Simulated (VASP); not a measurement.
ZrCu, 2 atoms in the cell. The structure is cubic, space group Pm-3m (No. 221). The conventional cell has a = 3.413 Å, b = 3.413 Å, c = 3.413 Å, α = 90.00°, β = 90.00°, γ = 90.00°. Around Zr (site symmetry m-3m) lie 8 Cu at 2.96 Å. Around Cu (site symmetry m-3m) lie 8 Zr at 2.96 Å. The cell comes from a database or a generator and needn't be the stable form of this composition. The cell isn't the ideal one: strained and moved within the space group.

```yaml
Program: VASP 6.6.1
Task: single point
Functional: PBE
Potentials_or_basis: VASP PAW PBE potentials, release 64 (Zr_sv, Cu)
Cutoff: 520 eV
k_mesh: 14 × 14 × 14
Occupations: gaussian, width 0.1 eV
Spin: no spin polarisation
Dipole_correction: no
Further_INCAR_settings: ALGO = Normal; EDIFF = 1e-07; NBANDS = 18
```

Potentials or basis: VASP PAW PBE potentials, release 64 (Zr_sv, Cu).

Command:

```sh
$ cat potpaw_PBE.64/Zr_sv/POTCAR potpaw_PBE.64/Cu/POTCAR > POTCAR
$ mpirun -np 1 vasp_std > vasp.out
```

Hardware: 1 thread of Intel(R) Xeon(R) Platinum 8488C (Sapphire Rapids), on a shared host.

Task: Estimate the wall time of this run.

Result: It took 62 s on 1 thread of Intel(R) Xeon(R) Platinum 8488C (Sapphire Rapids) (shared host), peak memory 0.22 GiB. Counts: scf iterations 17, k points 120.
